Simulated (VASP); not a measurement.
## Sr2NiWO6: magnetic orders

Aim: compare collinear orders of Sr2NiWO6. The start is a cell from a database of measured crystal structures.

Method: PBE, DFT+U (Ni d 6 eV), spin-polarised, from parallel moments; plane waves and PAW (Sr_sv, Ni, W, O), in the first sound run; inputs show where later runs differ, in VASP 6.6.1.

Report form: the programs' logs are mostly left out.

### 1. Set-up

Symmetry: I4/m, No. 87, tetragonal system. The conventional cell has a = 5.557 Å, b = 5.557 Å, c = 7.913 Å, α = 90.00°, β = 90.00°, γ = 90.00°. Nearest to Sr lie 12 O at 2.62 to 2.97 Å. Nearest to Ni lie 6 O at 2.02 to 2.04 Å. Nearest to W lie 6 O at 1.92 to 1.94 Å. Nearest to O lie 1 W at 1.92 Å and 1 Ni at 2.04 Å and 4 Sr at 2.62 to 2.97 Å. Nearest to O lie 1 W at 1.94 Å and 1 Ni at 2.02 Å and 4 Sr at 2.78 Å. Farther neighbours and most contacts between anions are not listed.

Structure file:

```cif
data_structure
_symmetry_space_group_name_H-M 'P 1'
_symmetry_Int_Tables_number 1
_cell_length_a 5.5763
_cell_length_b 5.5763
_cell_length_c 5.5763
_cell_angle_alpha 120.228
_cell_angle_beta 120.228
_cell_angle_gamma 89.606
_cell_volume 122.18
loop_
_atom_site_label
_atom_site_type_symbol
_atom_site_fract_x
_atom_site_fract_y
_atom_site_fract_z
_atom_site_occupancy
Sr1 Sr 0.75000 0.25000 0.50000 1
Sr2 Sr 0.25000 0.75000 0.50000 1
Ni3 Ni 0.00000 0.00000 0.00000 1
W4 W 0.50000 0.50000 0.00000 1
O5 O 0.22700 0.28900 0.51600 1
O6 O 0.28900 0.77300 0.06200 1
O7 O 0.77300 0.71100 0.48400 1
O8 O 0.71100 0.22700 0.93800 1
O9 O 0.25500 0.25500 0.00000 1
O10 O 0.74500 0.74500 0.00000 1
```

### 2. Magnetic order, 10 atoms, start order ferro

Each run starts from other signs of the moments at the same geometry and cutoff; gentle mixing helps it keep them. Any wave vector in a name is a fraction of the reciprocal vectors of the first cell as typed.

File INCAR:

```
SYSTEM = Sr2NiWO6
PREC = Normal
ENCUT = 480
EDIFF = 1E-06
NELM = 150
ISMEAR = -1
SIGMA = 0.1
LREAL = .FALSE.
ALGO = Normal
GGA = PE
NBANDS = 43
ISPIN = 2
MAGMOM = 0 0 2 0 0 0 0 0 0 0
LDAU = .TRUE.
LDAUTYPE = 2
LDAUL = -1 2 -1 -1
LDAUU = 0 6 0 0
LDAUJ = 0 0 0 0
LDAUPRINT = 1
LASPH = .TRUE.
LMAXMIX = 4
LORBIT = 11
LWAVE = .FALSE.
LCHARG = .TRUE.
KPAR = 4
AMIX = 0.2
BMIX = 1E-04
AMIX_MAG = 0.8
BMIX_MAG = 1E-04
```

File POSCAR:

```
Sr2NiWO6
1.0
   -2.7785500000      2.7785500000      3.9565500000
    2.7785500000     -2.7785500000      3.9565500000
    2.7785500000      2.7785500000     -3.9565500000
Sr Ni W O
2 1 1 6
Direct
    0.7500000000      0.2500000000      0.5000000000
    0.2500000000      0.7500000000      0.5000000000
    0.0000000000      0.0000000000      0.0000000000
    0.5000000000      0.5000000000      0.0000000000
    0.2270000000      0.2890000000      0.5160000000
    0.2890000000      0.7730000000      0.0620000000
    0.7730000000      0.7110000000      0.4840000000
    0.7110000000      0.2270000000      0.9380000000
    0.2550000000      0.2550000000      0.0000000000
    0.7450000000      0.7450000000      0.0000000000
```

File KPOINTS:

```
Automatic mesh
0
Gamma
6 6 6
0 0 0
```

The projector-augmented-wave data sets are Sr_sv, Ni, W and O (PBE family, release 64).

Run with:

```
> mpirun -np 4 vasp_std
```

Wall time 48 s (4 MPI ranks of AMD EPYC 9R45, shared host); peak memory 1.4 GiB.

The cell holds one magnetic atom, so no antiferromagnetic order fits into it. The gap is read on the k-mesh alone, so it is an upper bound where the band edges lie off the mesh. The data set W keeps the semicore shell frozen, which is cheaper and a little less accurate.

Numbers from this step:

| Quantity | Value |
| --- | --- |
| electronic cycles | 26 |
| electrons | 72 |
| free energy (TOTEN) | -73.0814 eV |
| Fermi energy | 4.816 eV |
| moment of the cell, from the last line of the log | 2 μB |
| metallic | no |
| gap on the k-mesh | 2.852 eV |
| least direct gap on the k-mesh | 3.090 eV |

Spin moment in the PAW sphere by atom:

```
atom  spin moment in the PAW sphere (μB)
 Sr1                                0.00
 Sr2                                0.00
 Ni3                                1.81
  W4                                0.05
  O5                                0.03
  O6                                0.03
  O7                                0.03
  O8                                0.03
  O9                                0.03
 O10                                0.03
```

Force by atom:

```
atom  x (eV/Å)  y (eV/Å)  z (eV/Å)   size
 Sr1     0.000     0.000     0.000  0.000
 Sr2     0.000     0.000     0.000  0.000
 Ni3     0.000     0.000     0.000  0.000
  W4     0.000     0.000     0.000  0.000
  O5    -0.129    -0.244     0.000  0.276
  O6     0.244    -0.129     0.000  0.276
  O7     0.129     0.244     0.000  0.276
  O8    -0.244     0.129     0.000  0.276
  O9     0.000     0.000     0.228  0.228
 O10     0.000     0.000    -0.228  0.228
```

Spin density in the ac plane of the conventional cell at fractional y = 0.000, with atoms of Sr and Ni and W and O within 0.2 Å of it.

Ten even steps from '0' (0.0 e/Å³) to '9' (2.8 e/Å³), each cell a mean:
```
820000000000005
300000000000001
000000000000000
000000000000000
000000000000000
000000000000000
000000000000000
000000000000000
000000000000000
000000000000000
000000000000000
000000000000000
000000000000000
000000000000000
000000000000000
000000000000000
000000000000000
000000000000000
000000000000000
500000000000003
930000000000017
```
Columns run along a (5.6 Å), rows up along c (7.9 Å), edges of the conventional cell, whose origin can differ from the input's. Atoms in or near the plane, at fractional coordinates: Sr at (0.50, 0.75), Sr at (0.50, 0.25), Ni at (0.00, 0.00), W at (0.00, 0.50), O at (0.00, 0.26), O at (0.00, 0.74).

Valence density in the ac plane of the conventional cell at fractional y = 0.000, with atoms of Sr and Ni and W and O within 0.2 Å of it. It is the smooth field of the valence electrons, not physical close to the nuclei.

Ten steps, logarithmic in the rise over the least value, from '0' (0 e/Å³) to '9' (11 e/Å³), each cell a mean:
```
973110000001268
642100011000135
321001343200123
642013566420135
863125677631258
874125677631258
753113566421246
432101343210134
332110111011123
332211000012233
433211000012233
332210000011233
332111222111123
542112455310135
863114676531257
874125677631258
763114676531247
431002455310124
331001222100123
763100000001257
984110000001269
```
Columns run along a (5.6 Å), rows up along c (7.9 Å), edges of the conventional cell, whose origin can differ from the input's. Atoms in or near the plane, at fractional coordinates: Sr at (0.50, 0.75), Sr at (0.50, 0.25), Ni at (0.00, 0.00), W at (0.00, 0.50), O at (0.00, 0.26), O at (0.00, 0.74).

The largest moment at the end is 1.81 μB, and the moments of the cell sum to 2.00 μB.

### 3. Magnetic order, 20 atoms, start order antiferro q=(0,0,1/2)

This step: PBE, DFT+U (Ni d 6 eV), spin-polarised, from moments of both signs; plane waves and PAW (Sr_sv, Ni, W, O) (VASP 6.6.1).

System of this step: Sr2NiWO6. It takes space group I4/m (No. 87, tetragonal). Conventional cell: a = 5.557 Å, b = 5.557 Å, c = 7.913 Å, α = 90.00°, β = 90.00°, γ = 90.00°. Sr has 12 O at 2.62 to 2.97 Å nearest. Nearest to Ni lie 6 O at 2.02 to 2.04 Å. Nearest to W lie 6 O at 1.92 to 1.94 Å. Nearest to O lie 1 W at 1.92 Å and 1 Ni at 2.04 Å and 4 Sr at 2.62 to 2.97 Å. O has 1 W at 1.92 Å and 1 Ni at 2.04 Å and 4 Sr at 2.62 to 2.97 Å nearest. O has 1 W at 1.94 Å and 1 Ni at 2.02 Å and 4 Sr at 2.78 Å nearest. Farther neighbours and most contacts between anions are not listed.

INCAR: that of step 2 with these lines changed.

```diff
@@ -7,8 +7,8 @@
 SIGMA = 0.1
-LREAL = .FALSE.
+LREAL = Auto
 ALGO = Normal
 GGA = PE
-NBANDS = 43
+NBANDS = 87
 ISPIN = 2
-MAGMOM = 0 0 2 0 0 0 0 0 0 0
+MAGMOM = 0 0 0 0 2 -2 0 0 0 0 0 0 0 0 0 0 0 0 0 0
 LDAU = .TRUE.
```

File POSCAR:

```
Sr2NiWO6
1.0
   -2.7785500000      2.7785500000      3.9565500000
    2.7785500000     -2.7785500000      3.9565500000
    5.5571000000      5.5571000000     -7.9131000000
Sr Ni W O
4 2 2 12
Direct
    0.7500000000      0.2500000000      0.2500000000
    0.7500000000      0.2500000000      0.7500000000
    0.2500000000      0.7500000000      0.2500000000
    0.2500000000      0.7500000000      0.7500000000
    0.0000000000      0.0000000000      0.0000000000
    0.0000000000      0.0000000000      0.5000000000
    0.5000000000      0.5000000000      0.0000000000
    0.5000000000      0.5000000000      0.5000000000
    0.2270000000      0.2890000000      0.2580000000
    0.2270000000      0.2890000000      0.7580000000
    0.2890000000      0.7730000000      0.0310000000
    0.2890000000      0.7730000000      0.5310000000
    0.7730000000      0.7110000000      0.2420000000
    0.7730000000      0.7110000000      0.7420000000
    0.7110000000      0.2270000000      0.4690000000
    0.7110000000      0.2270000000      0.9690000000
    0.2550000000      0.2550000000      0.0000000000
    0.2550000000      0.2550000000      0.5000000000
    0.7450000000      0.7450000000      0.0000000000
    0.7450000000      0.7450000000      0.5000000000
```

File KPOINTS:

```
Automatic mesh
0
Gamma
6 6 3
0 0 0
```

Run with:

```
> mpirun -np 4 vasp_std
```

It took 4.1 min on 4 MPI ranks; peak memory 3.2 GiB; 16 min of CPU time.

The magnetic state follows from one typed start and may not be the lowest.

This step gave:

| Property | Result |
| --- | --- |
| electrons | 144 |
| free energy (TOTEN) | -146.1759 eV |
| Fermi energy | 4.818 eV |
| gap on the k-mesh | 2.886 eV |
| least direct gap on the k-mesh | 3.075 eV |

Spin moment in the PAW sphere by atom:

```
atom  spin moment in the PAW sphere (μB)
 Sr1                                0.00
 Sr2                                0.00
 Sr3                                0.00
 Sr4                                0.00
 Ni5                                1.81
 Ni6                               -1.81
  W7                                0.02
  W8                               -0.02
  O9                                0.03
 O10                               -0.03
 O11                                0.03
 O12                               -0.03
 O13                               -0.03
 O14                                0.03
 O15                               -0.03
 O16                                0.03
 O17                                0.03
 O18                               -0.03
 O19                                0.03
 O20                               -0.03
```

Force by atom:

```
atom  x (eV/Å)  y (eV/Å)  z (eV/Å)   size
 Sr1     0.000     0.000     0.000  0.000
 Sr2     0.000     0.000     0.000  0.000
 Sr3     0.000     0.000     0.000  0.000
 Sr4     0.000     0.000     0.000  0.000
 Ni5     0.000     0.000     0.000  0.000
 Ni6     0.000     0.000     0.000  0.000
  W7     0.000     0.000     0.000  0.000
  W8     0.000     0.000     0.000  0.000
  O9    -0.138    -0.247     0.000  0.282
 O10    -0.138    -0.247     0.000  0.282
 O11     0.245    -0.136     0.000  0.280
 O12     0.245    -0.136     0.000  0.280
 O13     0.138     0.247     0.000  0.282
 O14     0.138     0.247     0.000  0.282
 O15    -0.245     0.136     0.000  0.280
 O16    -0.245     0.136     0.000  0.280
 O17     0.000     0.000     0.217  0.217
 O18     0.000     0.000     0.217  0.217
 O19     0.000     0.000    -0.217  0.217
 O20     0.000     0.000    -0.217  0.217
```

Spin density in the ab plane at fractional z = 0.000, with atoms of Ni and W and O within 0.2 Å of it.

Ten even steps from '0' (0.0 e/Å³) to '9' (2.9 e/Å³), each cell a mean:
```
740000000000016
110000000000001
000000000000000
000000000000000
000000000000000
000000000000000
000000000000000
000000000000000
000000000000000
000000000000000
000000000000000
000000000000000
000000000000000
430000000000014
940000000000017
```
Columns run along a (5.6 Å), rows up along b (5.6 Å). Atoms in or near the plane, at fractional coordinates: Ni at (0.00, 0.00), W at (0.50, 0.50), O at (0.26, 0.26), O at (0.74, 0.74).

Valence density in the ab plane at fractional z = 0.000, with atoms of Ni and W and O within 0.2 Å of it. It is the smooth field of the valence electrons, not physical close to the nuclei.

Ten even steps from '_' (0 e/Å³) to '@' (12 e/Å³), each cell a mean:
```
##::______________________..++
..__________________________..
______::::..________::--::____
____..--==..______..--**--____
______::--..________::--::____
______________________..______
______________________________
______________________________
______________________________
______..::..________......____
____..==++::________--==::____
____..====..________::--::____
______....____________..______
==..________________________::
@@==______________________..##
```
Columns run along a (5.6 Å), rows up along b (5.6 Å). Atoms in or near the plane, at fractional coordinates: Ni at (0.00, 0.00), W at (0.50, 0.50), O at (0.26, 0.26), O at (0.74, 0.74).

The largest moment at the end is 1.81 μB, and the moments of the cell sum to 0.00 μB.

### 4. Magnetic order, 20 atoms, start order antiferro q=(0,1/2,0)

INCAR: that of step 3 with these lines changed.

```diff
@@ -23,3 +23,3 @@
 LWAVE = .FALSE.
-LCHARG = .TRUE.
+LCHARG = .FALSE.
 KPAR = 4
```

File POSCAR:

```
Sr2NiWO6
1.0
   -2.7785500000      2.7785500000      3.9565500000
    5.5571000000     -5.5571000000      7.9131000000
    2.7785500000      2.7785500000     -3.9565500000
Sr Ni W O
4 2 2 12
Direct
    0.7500000000      0.1250000000      0.5000000000
    0.7500000000      0.6250000000      0.5000000000
    0.2500000000      0.3750000000      0.5000000000
    0.2500000000      0.8750000000      0.5000000000
    0.0000000000      0.0000000000      0.0000000000
    0.0000000000      0.5000000000      0.0000000000
    0.5000000000      0.2500000000      0.0000000000
    0.5000000000      0.7500000000      0.0000000000
    0.2270000000      0.1445000000      0.5160000000
    0.2270000000      0.6445000000      0.5160000000
    0.2890000000      0.3865000000      0.0620000000
    0.2890000000      0.8865000000      0.0620000000
    0.7730000000      0.3555000000      0.4840000000
    0.7730000000      0.8555000000      0.4840000000
    0.7110000000      0.1135000000      0.9380000000
    0.7110000000      0.6135000000      0.9380000000
    0.2550000000      0.1275000000      0.0000000000
    0.2550000000      0.6275000000      0.0000000000
    0.7450000000      0.3725000000      0.0000000000
    0.7450000000      0.8725000000      0.0000000000
```

File KPOINTS:

```
Automatic mesh
0
Gamma
6 3 6
0 0 0
```

Run with:

```
> mpirun -np 4 vasp_std
```

The job ended after 6.5 min (4 MPI ranks; peak memory 4.7 GiB; 26 min of CPU time).

The largest moment at the end is 1.80 μB, and the moments of the cell sum to 0.00 μB.

### 5. Magnetic order, 20 atoms, start order antiferro q=(1/2,1/2,1/2)

INCAR is that of step 4.

File POSCAR:

```
Sr2NiWO6
1.0
   -5.5571000000      5.5571000000      7.9131000000
    0.0000000000      0.0000000000      7.9131000000
    0.0000000000      5.5571000000      0.0000000000
Sr Ni W O
4 2 2 12
Direct
    0.0000000000      0.2500000000      0.5000000000
    0.5000000000      0.2500000000      0.5000000000
    0.5000000000      0.7500000000      0.5000000000
    0.0000000000      0.7500000000      0.5000000000
    0.0000000000      0.0000000000      0.0000000000
    0.5000000000      0.0000000000      0.0000000000
    0.0000000000      0.5000000000      0.0000000000
    0.5000000000      0.5000000000      0.0000000000
    0.7110000000      0.2890000000      0.5160000000
    0.2110000000      0.2890000000      0.5160000000
    0.7270000000      0.7730000000      0.0620000000
    0.2270000000      0.7730000000      0.0620000000
    0.7890000000      0.7110000000      0.4840000000
    0.2890000000      0.7110000000      0.4840000000
    0.7730000000      0.2270000000      0.9380000000
    0.2730000000      0.2270000000      0.9380000000
    0.0000000000      0.2550000000      0.0000000000
    0.5000000000      0.2550000000      0.0000000000
    0.0000000000      0.7450000000      0.0000000000
    0.5000000000      0.7450000000      0.0000000000
```

File KPOINTS:

```
Automatic mesh
0
Gamma
3 6 6
0 0 0
```

Run with:

```
> mpirun -np 4 vasp_std
```

Run time: 3.8 min. Hardware: 4 MPI ranks; peak memory 2.7 GiB; 15 min of CPU time.

Spin moment in the PAW sphere by atom:

```
atom  spin moment in the PAW sphere (μB)
 Sr1                                0.00
 Sr2                                0.00
 Sr3                                0.00
 Sr4                                0.00
 Ni5                                1.81
 Ni6                               -1.81
  W7                               -0.02
  W8                                0.02
  O9                                0.03
 O10                               -0.03
 O11                               -0.03
 O12                                0.03
 O13                               -0.03
 O14                                0.03
 O15                                0.03
 O16                               -0.03
 O17                                0.03
 O18                               -0.03
 O19                                0.03
 O20                               -0.03
```

The largest moment at the end is 1.81 μB, and the moments of the cell sum to 0.00 μB.

### 6. Summary

This step: collinear magnetic orders, PBE, DFT+U (Ni d 6 eV); plane waves and PAW (VASP 6.6.1).

No new run; the numbers come from the runs before.

This step gave:

```
mean moment in the lowest run : 1.802 μB
```

Orders, by row:

```
                    order  signs  energy above the lowest (meV/magnetic atom)  total moment (μB)  mean moment on carriers (μB)  gap on the mesh (eV)  signs at the end, of the atoms given a moment
                    ferro      +                                        16.44                  2                         1.813                 2.852                                              +
    antiferro q=(0,0,1/2)     +-                                         9.94                  0                         1.812                 2.886                                             +-
    antiferro q=(0,1/2,0)     +-                                            0                  0                         1.802                 3.087                                             +-
antiferro q=(1/2,1/2,1/2)     +-                                        10.13                  0                         1.813                 2.885                                             +-
```

### 7. Summary of results

```
lowest order                  : antiferro q=(0,1/2,0)
mean moment in the lowest run : 1.80 μB
```

In words: The lowest run started as antiferro q=(0,1/2,0) and holds 1.80 μB on average over the atoms that were given a moment; the next state, from antiferro q=(0,0,1/2), lies 9.9 meV a magnetic atom higher. It ends with the signs +- and a net moment of 0.00 μB a cell: opposed moments that cancel. The cell was not relaxed for each state; their pressures run from 4.3 to 4.3 GPa, which can move the order. Only these collinear orders were tried, and their comparison leaves spin-orbit coupling out.

[Lines on the potential files, build, host, timing and source positions are cut from VASP's logs without a mark.]

[Logs are printed without paths, hosts, clocks, repeated set-up lines and the standing remarks that a program may print on its own settings, such as how far it seeks lower states.]

[Hosts, paths, dates, database ids (printed as entryN), source tags and the programs' standing remarks are cut or masked in the printed files.]

[Runs that stopped without an error message from VASP are left out.]

[In band tables of VASP the shares of atoms and orbitals are scaled to a sum of 1 inside the atoms' spheres.]
